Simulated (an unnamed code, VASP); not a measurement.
# TePb in two plane-wave programs

One calculation is typed for both programs; each brings its own data sets. How far apart do they land? The cell is taken from a series of runs on this material, whose earlier steps may have relaxed, scaled, displaced or heated it; both programs get it as it stands.

Main program and level: unnamed code; plane waves, with VASP 6.6.1 beside it; LDA.

**1. Starting point**

The structure is cubic, space group Fm-3m (No. 225). Conventional cell: a = 6.380 Å, b = 6.380 Å, c = 6.380 Å, α = 90.00°, β = 90.00°, γ = 90.00°. Nearest to Te lie 6 Pb at 3.19 Å. Pb has 6 Te at 3.19 Å nearest. Farther neighbours and most contacts between anions are not listed.

**2. VASP: zone-centre phonons, LDA**

Second derivatives magnify differences that forces hide, and they need a tight electronic threshold.

Lines of VASP's logs that name or quote its potential files are left out.

INCAR

```
SYSTEM = TePb
PREC = Accurate
ENCUT = 500
EDIFF = 1E-08
NELM = 120
ISMEAR = -1
SIGMA = 0.03
LREAL = .FALSE.
ALGO = Normal
GGA = PW92
NELECT = 20.064931
NBANDS = 16
LORBIT = 11
LWAVE = .FALSE.
LCHARG = .FALSE.
ISIF = 2
IBRION = 8
LASPH = .TRUE.
GGA_COMPAT = .FALSE.
KPAR = 2
```

POSCAR

```
TePb
1.0
    0.0000000000      3.1901259334      3.1901259334
    3.1901259334      0.0000000000      3.1901259334
    3.1901259334      3.1901259334      0.0000000000
Te Pb
1 1
Direct
    0.5000000000      0.5000000000      0.5000000000
    0.0000000000      0.0000000000      0.0000000000
```

KPOINTS

```
Automatic mesh
0
Gamma
24 24 24
0 0 0
```

PAW data sets: Te and Pb_d (LDA family, release 64).

On the command line:

```sh
mpirun -np 2 vasp_std
```

Numbers of over 12 decimals in the logs are rounded to 6 here.

The program printed:

```text
[banner, memory and clock lines left out]
running    2 mpi-ranks, on    1 nodes
 distrk:  each k-point on    1 cores,    2 groups
 distr:  one band on    1 cores,    1 groups

 POSCAR found type information on POSCAR TePb
 POSCAR found :  2 types and       2 ions
|                                                                             |
|               ----> ADVICE to this user running VASP <----                  |
|                                                                             |
|     You enforced a specific xc type in the INCAR file but a different       |
|     [... a line on the potential file left out ...]
|     I HOPE YOU KNOW WHAT YOU ARE DOING!                                     |
|                                                                             |

 LDA part: xc-table for (Slater(with rela. corr.)+PW92), standard interpolation
 POSCAR, INCAR and KPOINTS ok, starting setup
 FFT: planning ... GRIDC
 FFT: planning ... GRID_SOFT
 FFT: planning ... GRID
 WAVECAR not read
 entering main loop
       N       E                     dE             d eps       ncg     rms          rms(c)
DAV:   1     0.147858769614E+03    0.14786E+03   -0.91150E+03 13240   0.118E+03
DAV:   2     0.118759106242E+01   -0.14667E+03   -0.14291E+03 14248   0.306E+02
DAV:   3    -0.819951776323E+01   -0.93871E+01   -0.93500E+01 17184   0.826E+01
DAV:   4    -0.843458717212E+01   -0.23507E+00   -0.23500E+00 17312   0.154E+01
DAV:   5    -0.844193821133E+01   -0.73510E-02   -0.73509E-02 18808   0.224E+00BRMIX: very serious problems
 the old and the new charge density differ
 old charge density:    20.00000 new   20.06493
BRMIX: very serious problems
 the old and the new charge density differ
 old charge density:    20.00000 new   20.06493
    0.414E+00
DAV:   6    -0.833475401943E+01    0.10718E+00   -0.24279E-01 19304   0.360E+00    0.259E+00
DAV:   7    -0.832773041857E+01    0.70236E-02   -0.64461E-02 18120   0.136E+00    0.932E-01
DAV:   8    -0.832696397101E+01    0.76645E-03   -0.70046E-03 16872   0.811E-01    0.142E-01
DAV:   9    -0.832693717772E+01    0.26793E-04   -0.60922E-04 20424   0.221E-01    0.290E-02
DAV:  10    -0.832693630509E+01    0.87263E-06   -0.35295E-05 16704   0.438E-02    0.226E-02
DAV:  11    -0.832693725970E+01   -0.95462E-06   -0.87546E-06 18712   0.191E-02    0.949E-03
DAV:  12    -0.832693736861E+01   -0.10890E-06   -0.64950E-07 17192   0.712E-03    0.738E-03
DAV:  13    -0.832693734478E+01    0.23826E-07   -0.30130E-08 16064   0.156E-03    0.250E-03
DAV:  14    -0.832693733243E+01    0.12353E-07   -0.80159E-08 17160   0.264E-03    0.896E-04
DAV:  15    -0.832693733263E+01   -0.20191E-09   -0.53855E-09 11032   0.400E-04
   1 F= -.83269373E+01 E0= -.83263185E+01  d E =-.123774E-02
 Linear response reoptimize wavefunctions to high precision
DAV:   1    -0.832693733240E+01    0.23033E-09   -0.98605E-10 10904   0.331E-04
DAV:   2    -0.832693733240E+01   -0.65938E-11   -0.10479E-10  9440   0.798E-05
 Linear response DOF=           2
 Linear response progress:
  Degree of freedom:   1/  2
       N       E                     dE             d eps       ncg     rms          rms(c)
RMM:   1    -0.512324379803E-01   -0.51232E-01    0.39930E-02 72001   0.929E-01
RMM:   2    -0.491643724333E-01    0.20681E-02   -0.11328E-03 60817   0.319E-01    0.547E-02
RMM:   3    -0.496031844659E-01   -0.43881E-03   -0.86058E-04 65470   0.143E-01    0.507E-02
RMM:   4    -0.497454326926E-01   -0.14225E-03   -0.45805E-05 61844   0.457E-02    0.260E-02
RMM:   5    -0.498644997909E-01   -0.11907E-03   -0.12366E-05 63027   0.240E-02    0.364E-03
RMM:   6    -0.498628340237E-01    0.16658E-05   -0.85209E-07 64023   0.750E-03    0.155E-03
RMM:   7    -0.498602991435E-01    0.25349E-05   -0.12850E-07 61623   0.256E-03    0.353E-04
RMM:   8    -0.498603815954E-01   -0.82452E-07   -0.20243E-08 64780   0.923E-04    0.327E-04
RMM:   9    -0.498604914769E-01   -0.10988E-06   -0.65689E-09 65002   0.369E-04    0.293E-04
RMM:  10    -0.498601032785E-01    0.38820E-06    0.24638E-09 64064   0.157E-04    0.582E-05
RMM:  11    -0.498601793633E-01   -0.76085E-07   -0.20362E-09 62719   0.731E-05    0.376E-05
RMM:  12    -0.498601866287E-01   -0.72654E-08    0.66860E-09 68112   0.337E-05    0.149E-05
 first order change of Fermi-energy  -0.26117E-04
 force on displaced ion       1 direction 1 :  -0.885   0.000   0.000
 Linear response progress:
  Degree of freedom:   2/  2
       N       E                     dE             d eps       ncg     rms          rms(c)
RMM:   1    -0.335875917459E+00   -0.33588E+00   -0.21955E-01 46969   0.509E+00
RMM:   2    -0.337462304881E+00   -0.15864E-02   -0.72307E-03 53811   0.777E-01    0.630E-02
RMM:   3    -0.337310394472E+00    0.15191E-03   -0.77217E-04 61195   0.226E-01    0.365E-02
RMM:   4    -0.337040856154E+00    0.26954E-03   -0.71610E-05 58696   0.770E-02    0.425E-03
RMM:   5    -0.337042263875E+00   -0.14077E-05   -0.11571E-05 61370   0.254E-02    0.157E-03
RMM:   6    -0.337045613267E+00   -0.33494E-05   -0.20113E-06 61141   0.997E-03    0.682E-04
RMM:   7    -0.337043389002E+00    0.22243E-05   -0.24603E-07 60897   0.315E-03    0.265E-04
RMM:   8    -0.337044137521E+00   -0.74852E-06   -0.59597E-08 61841   0.132E-03    0.494E-05
RMM:   9    -0.337044284355E+00   -0.14683E-06   -0.20424E-08 62091   0.566E-04    0.112E-05
RMM:  10    -0.337044529504E+00   -0.24515E-06   -0.14650E-08 62673   0.269E-04    0.108E-05
RMM:  11    -0.337044536730E+00   -0.72262E-08   -0.75831E-11 62608   0.145E-04    0.148E-05
 first order change of Fermi-energy   0.94158E-04
 force on displaced ion       2 direction 1 :  -0.888   0.000   0.000
 Linear response finished
```

Parts of OUTCAR (step 2):

```text
NELECT = 20.064931

 ion  position               nearest neighbor table
   1  0.500  0.500  0.500-   2 3.19   2 3.19   2 3.19   2 3.19   2 3.19   2 3.19
   2  0.000  0.000  0.000-   1 3.19   1 3.19   1 3.19   1 3.19   1 3.19   1 3.19

  LATTYP: Found a face centered cubic cell.
 ALAT       =     6.3802518668

 Subroutine GETGRP returns: Found 48 space group operations
 (whereof 48 operations were pure point group operations)

The static configuration has the point symmetry O_h .

 Found    413 irreducible k-points:

   k-points           NKPTS =    413   k-points in BZ     NKDIM =    413   number of bands    NBANDS=     16

   dimension x,y,z NGX =    36 NGY =   36 NGZ =   36
   dimension x,y,z NGXF=    72 NGYF=   72 NGZF=   72

   ENCUT  =  500.0 eV  36.75 Ry    6.06 a.u.   8.23  8.23  8.23*2*pi/ulx,y,z

 k-points in reciprocal lattice and weights: Automatic mesh
   0.00000000  0.00000000  0.00000000       0.000
   0.04166667  0.00000000  0.00000000       0.001
   0.08333333  0.00000000  0.00000000       0.001
   0.12500000  0.00000000  0.00000000       0.001
   0.16666667  0.00000000  0.00000000       0.001
   0.20833333  0.00000000  0.00000000       0.001
   0.25000000  0.00000000  0.00000000       0.001
   0.29166667  0.00000000  0.00000000       0.001
   0.33333333  0.00000000  0.00000000       0.001
[...]
-0.29166667  0.50000000  0.20833333       0.001
  -0.25000000  0.50000000  0.25000000       0.000

 average (electrostatic) potential at core
       1 -88.7988       2 -91.2935

  Total        0.7964434      0.7964434      0.7964434      0.0000000      0.0000000      0.0000000
  in kB       19.6522385     19.6522385     19.6522385      0.0000000      0.0000000      0.0000000
  external PRESSURE =      19.6522385 kB  Pullay stress =       0.0000000 kB

  energy-cutoff  :      500.00
  volume of cell :       64.93
      direct lattice vectors                 reciprocal lattice vectors
     0.000000000  3.190125933  3.190125933    -0.156733624  0.156733624  0.156733624
     3.190125933  0.000000000  3.190125933     0.156733624 -0.156733624  0.156733624
     3.190125933  3.190125933  0.000000000     0.156733624  0.156733624 -0.156733624

 POSITION                                       TOTAL-FORCE (eV/Angst)
 -----------------------------------------------------------------------------------
      3.19013      3.19013      3.19013         0.000000      0.000000     -0.000000
      0.00000      0.00000      0.00000        -0.000000     -0.000000      0.000000
 -----------------------------------------------------------------------------------
    total drift:                               -0.000000      0.000000      0.000000

 Eigenvectors and eigenvalues of the dynamical matrix
 ----------------------------------------------------

   1 f  =    1.656171 THz    10.406031 2PiTHz   55.243929 cm-1     6.849371 meV
             X         Y         Z           dx          dy          dz
      3.190126  3.190126  3.190126     0.000000    0.786118    0.000000
      0.000000  0.000000  0.000000     0.000000   -0.618076    0.000000

   2 f  =    1.656171 THz    10.406031 2PiTHz   55.243929 cm-1     6.849371 meV
             X         Y         Z           dx          dy          dz
      3.190126  3.190126  3.190126     0.786118    0.000000    0.000000
      0.000000  0.000000  0.000000    -0.618076    0.000000    0.000000

   3 f  =    1.656171 THz    10.406031 2PiTHz   55.243929 cm-1     6.849371 meV
             X         Y         Z           dx          dy          dz
      3.190126  3.190126  3.190126     0.000000    0.000000    0.786118
      0.000000  0.000000  0.000000     0.000000    0.000000   -0.618076

   4 f/i=    0.001526 THz     0.009591 2PiTHz    0.050917 cm-1     0.006313 meV
             X         Y         Z           dx          dy          dz
      3.190126  3.190126  3.190126    -0.618076    0.000000    0.000000
      0.000000  0.000000  0.000000    -0.786118    0.000000    0.000000

   5 f/i=    0.001526 THz     0.009591 2PiTHz    0.050917 cm-1     0.006313 meV
             X         Y         Z           dx          dy          dz
      3.190126  3.190126  3.190126     0.000000   -0.618076    0.000000
      0.000000  0.000000  0.000000     0.000000   -0.786118    0.000000

   6 f/i=    0.001526 THz     0.009591 2PiTHz    0.050917 cm-1     0.006313 meV
             X         Y         Z           dx          dy          dz
      3.190126  3.190126  3.190126     0.000000    0.000000   -0.618076
      0.000000  0.000000  0.000000     0.000000    0.000000   -0.786118

 ELASTIC MODULI CONTR FROM IONIC RELAXATION (kBar)
 Direction    XX          YY          ZZ          XY          YZ          ZX
 --------------------------------------------------------------------------------
 XX           0.0000      0.0000      0.0000      0.0000      0.0000      0.0000
 YY           0.0000      0.0000      0.0000      0.0000      0.0000      0.0000
 ZZ           0.0000      0.0000      0.0000      0.0000      0.0000      0.0000
 XY           0.0000      0.0000      0.0000      0.0000      0.0000      0.0000
 YZ           0.0000      0.0000      0.0000      0.0000      0.0000      0.0000
 ZX           0.0000      0.0000      0.0000      0.0000      0.0000      0.0000
 --------------------------------------------------------------------------------
```

The cell is charged against a uniform background.

**3. The unnamed code: zone-centre phonons, LDA**

The unnamed code runs on its PAW soft_1 files.

The same cell, functional (in two slightly different forms), mesh and smearing now go to the unnamed code, which takes its cutoff from its data sets.

input.yaml

```yaml
crystal:
  lattice:
    - [0.0, 3.1901259334, 3.1901259334]
    - [3.1901259334, 0.0, 3.1901259334]
    - [3.1901259334, 3.1901259334, 0.0]
  atoms:
    - { symbol: Te, position: [0.5, 0.5, 0.5] }
    - { symbol: Pb, position: [0.0, 0.0, 0.0] }
total_charge: -0.064931
kpoints:
  mp_grid: { grid: [24, 24, 24] }
hamiltonian:
  xc: lda
  pseudopotentials: { kind: paw, paw: { folder: soft_1 }, xc_functional: pbe }
scf:
  occupations: { method: fermi_dirac, width: 0.03 }
output:
  eigenvalues: true
phonons:
  method: dfpt
```

On the command line:

```sh
dft run input.yaml --threads 8 --pin off --max-ram 16384MiB --backend cpu --events-out ev --progress --plain --runs-dir out
```

The program printed:

```text
Engine: dft, x86_64-unknown-linux-gnu
Pseudopotentials: kind: paw
Pseudopotential: Te, paw, valence charge 16, recommended cutoff 420 eV (normal), soft_1/Te.paw
Pseudopotential: Pb, paw, valence charge 14, recommended cutoff 420 eV (normal), soft_1/Pb.paw
Functional definition: SPW92
  exchange = slater_x
  correlation = pw_c
Crystal: 2 atoms, lattice volume = 64.931 Å³
Basis set: ecut = 420 eV, 1243 PW (Γ), exchange–correlation on 64×64×64 points (8 copies of the dense FFT grid, shifted against one another)
Bands: 20, of which v1, the nominal top of the filled ones, is band 15 counted from 1 (14 counted from 0)
Symmetry: 48 space group operations
k-points: 1063 of 13824 (irreducible under 8 space group operations, time reversal used)
Non-local potential: Te, projectors of the file, l = 0: 2, l = 1: 2, l = 2: 2, l = 3: 1
Non-local potential: Pb, projectors of the file, l = 0: 2, l = 1: 2, l = 2: 2, l = 3: 1
PAW form: soft (Blöchl's): semilocal exchange-correlation on the pseudo side does not see the compensation charge
PAW frozen core: Te, regenerated for the run's functional, and the local potential with it (the file was generated under x = pbe(κ = 0.804, μ = 0.219515), c = pbe(β = 0.066725))
PAW frozen core: Pb, regenerated for the run's functional, and the local potential with it (the file was generated under x = pbe(κ = 0.804, μ = 0.219515), c = pbe(β = 0.066725))
PAW one-centre angular grid: Te, 590 points (default); XC on 64 Gauss nodes
PAW one-centre angular grid: Pb, 590 points (default); XC on 64 Gauss nodes
Initial density: superposition of atomic densities (chi_scale 0.1, normalization cell, long waves kept (reshape's long-wave potential 0.00 eV rms))
Initial wavefunctions: pseudopotential atomic-orbital guess
Functional: x = slater, c = lda
SCF iter   1: F=—  HF=-18431.856733 eV  |F-HF|=—  |Δ(HF+E_count)|=         —  Δρ=2.51e-2  dr2=1.05e0  ethr=3.10e-3  ⟨swp⟩=8.6  Hψ=130738  notcnv=0
preconditioner: auto → Kerker (q_TF=auto, 2.400 Å⁻¹)  [metal: Δε(μ)=0.048 eV  Ē_g=15.042 eV  σ=0.030 eV  W_gap=0.37  n_scr=14 (ndim 8)  ℏωp=20.6 eV  f_vac=0.000  D(μ)=0.34/eV (n_scr^D=0)]
SCF iter   2: F=—  HF=-18431.623330 eV  |F-HF|=—  |Δ(HF+E_count)|=   2.33e-1  Δρ=1.48e-2  dr2=3.86e-1  ethr=3.10e-3  ⟨swp⟩=2.1  Hψ=34498  notcnv=0  defer=597
SCF iter   3: F=—  HF=-18431.486087 eV  |F-HF|=—  |Δ(HF+E_count)|=   1.37e-1  Δρ=2.66e-3  dr2=3.66e-3  ethr=1.28e-3  ⟨swp⟩=3.4  Hψ=36225  notcnv=0  defer=597
SCF iter   4: F=—  HF=-18431.487992 eV  |F-HF|=—  |Δ(HF+E_count)|=   1.91e-3  Δρ=8.57e-4  dr2=3.78e-4  ethr=1.22e-5  ⟨swp⟩=2.1  Hψ=43739  notcnv=0  defer=578
SCF iter   5: F=—  HF=-18431.487931 eV  |F-HF|=—  |Δ(HF+E_count)|=   6.12e-5  Δρ=1.77e-4  dr2=2.68e-5  ethr=1.26e-6  ⟨swp⟩=2.0  Hψ=36523  notcnv=0  defer=578
SCF iter   6: F=—  HF=-18431.487930 eV  |F-HF|=—  |Δ(HF+E_count)|=   3.62e-7  Δρ=4.36e-5  dr2=9.31e-7  ethr=8.93e-8  ⟨swp⟩=2.1  Hψ=26502  notcnv=0  defer=578
SCF iter   7: F=—  HF=-18431.487930 eV  |F-HF|=—  |Δ(HF+E_count)|=   2.80e-7  Δρ=9.38e-6  dr2=5.20e-8  ethr=3.10e-9  ⟨swp⟩=2.0  Hψ=36813  notcnv=0  defer=578
SCF iter   8: F=—  HF=-18431.487930 eV  |F-HF|=—  |Δ(HF+E_count)|=   9.79e-9  Δρ=1.87e-6  dr2=2.21e-9  ethr=1.73e-10  ⟨swp⟩=2.0  Hψ=36736  notcnv=0  defer=578
SCF iter   9: F=—  HF=-18431.487930 eV  |F-HF|=—  |Δ(HF+E_count)|=   1.40e-9  Δρ=3.54e-7  dr2=6.76e-11  ethr=7.34e-12  ⟨swp⟩=2.2  Hψ=26854  notcnv=0  defer=578
SCF iter  10: F=-18431.487930 eV  HF=-18431.487930 eV  |F-HF|=1.09e-11  |Δ(HF+E_count)|=  3.27e-11  Δρ=4.93e-8  dr2=1.71e-12  ethr=1.00e-12  ⟨swp⟩=10.8  Hψ=127539  notcnv=0
SCF 1 converged in 10 iterations: F = -18431.487930 eV  dr2 = 1.71e-12
  greatest PAW one-centre occupation: 0.999 electrons in one spin orbital (limit 2), on the Te atom at site 0 (counted from 0), in its partial waves of l = 2
DFPT response loops at Γ: preconditioner auto → Kerker (q_TF=auto, 2.400 Å⁻¹) (partly filled bands, converged f_vac=0.007); β = 1.00, the filter's whole step (`scf.mixing.beta` (0.50) is not read by the response loops under this deck's `scf.mixing.preconditioner`; to damp them name `kerker` or `kerker_dos`, under which they read `scf.mixing.beta`, and type it under 1.00, their step now; both keys bind the ground state too); Broyden in place of MSR1
SCF converged after 10 iterations
Free energy (F): -18431.487930 eV
Harris-Foulkes:  -18431.487930 eV  (|F-HF|=1.09e-11)
Internal energy: -18431.486701 eV  (E = F + TS)
E sigma→0 (E₀):  -18431.487315 eV
Entropy (-TS):   -0.001230 eV (-0.615 meV/atom)
Fermi energy:    10.032768 eV
--- Per-component energies (eV) ---
  E_band       = -307.069290
  E_kinetic    = 467.967902
  E_local      = -2669.159230  (includes V_loc(G=0)·N_el)
  E_nonlocal   = 381.379415
  E_hartree    = 1212.568123
  E_xc         = -327.940754
  E_vxc        = -243.340794  (∫ρ·V_xc dr)
  E_paw        = -14607.430531  (= ΣΔE_a)
  E_vpaw       = -669.052887  (= ΣTr[D̂ρ^β])
  E_aug_tail   = 0.000065  (compensation charges beyond the density's cutoff)
  E_ewald      = -2889.472708
  E_core_change = 0.601018  (= ΣΔE_core)
  E_smearing   = -0.001230  (= −TS)
  E_closure    = 0.000000  (closes the sum)
  E_deformation_potential = -0.950635  (in the stress; not in F)
  Σ components = -18431.487930   (vs F -18431.487930, Δ=0.00e0)
--- Band table (eV; the first three rows and the last of 1063) ---
  k-point 0: bands = [... 11 lower, 3.4081, 7.5675, 7.5675, 7.5675, 13.0892, 13.0892, 13.0892, 14.8029, ... 1 higher]
  k-point 1: bands = [... 11 lower, 3.3497, 7.5722, 7.5722, 7.6028, 12.9715, 13.0064, 13.0064, 14.7485, ... 1 higher]
  k-point 2: bands = [... 11 lower, 3.1829, 7.5864, 7.5864, 7.7005, 12.6719, 12.7844, 12.7844, 14.6485, ... 1 higher]
  k-point 1062: bands = [... 11 lower, 0.8345, 4.9873, 4.9873, 8.6464, 10.6059, 14.2330, 14.2330, 15.9397, ... 1 higher]
--- Phonons (Γ-DFPT): 2 representative perturbations + reference, on 1063 of 13824 k-points (Σ response iterations 6) ---
  k mesh reduced under 8 symmetry operations, with k and −k counted as one. Each operation leaves every solved perturbation unchanged. A smaller set is not used because it would not reduce the number of displacements times k-points to solve
  ASR residual: 8.326e-5 → 0.000e0 eV/Å²; symmetrization residual: 5.292e-7 eV/Å²
  ASR residual per site (eV/Å²): 1.56e-5 8.33e-5
  Γ frequencies (cm⁻¹): 0.00 0.00 0.00 53.70 53.70 53.70
  non-analytic LO–TO correction: not included (Born effective charges unavailable; polar crystals: no LO–TO splitting at Γ)
```

It took 61 s on 8 threads of Intel Xeon at 2.70GHz, shared host; peak memory 3.5 GiB.

**4. Side by side**

Known differences besides the potentials themselves: the cutoff is 420 eV in the unnamed code and 500 eV in VASP; VASP's log shows a relativistic correction to its local exchange, the unnamed code's none. Total energies have different zeros and are not compared.

The two programs side by side:

| quantity | unnamed code | VASP | difference |
| --- | --- | --- | --- |
| optical mode 1 to 3 (cm⁻¹) | 53.7 | 55.2 | -2.79 % |

Modes are paired by rising frequency, not by their patterns, so a pair may set unlike modes beside each other; they are those without the splitting of longitudinal modes. The cell carries a charge of -0.064931 e against a uniform background, so its pressure also hangs on how the neutralising background is counted, and in a defect's cell a gap may be the spacing between its levels.

**5. Results**

```json
{"r.m.s. difference of the optical zone-centre modes, each program's sorted by frequency (zone-centre phonons, LDA)": "1.5 cm⁻¹", "difference in optical mode 1 to 3 (zone-centre phonons, LDA)": "-2.8 %"}
```

The r.m.s. difference of the optical zone-centre modes, each program's sorted by frequency is 1.5 cm⁻¹ (zone-centre phonons, LDA). The data sets hold unlike numbers of valence electrons (30.0649 in the unnamed code and 20.0649 in VASP), so part of the differences may come from the potentials. Among the rows given in per cent, the largest difference of the zone-centre phonons, LDA pair is in optical mode 1 to 3, -2.8 %. Such differences can come from data sets, numerical settings and the points named under the comparisons, not from the functional's error against experiment.

[Lines on the potential files, build, host, timing and source positions are cut from VASP's logs without a mark.]

[Logs are printed without paths, hosts, clocks, repeated set-up lines and the standing remarks that a program may print on its own settings, such as how far it seeks lower states.]

[Hosts, paths, dates, database ids (printed as entryN), source tags and the programs' standing remarks are cut or masked in the printed files.]

[VASP runs that did not converge can be left out without a line of their own.]
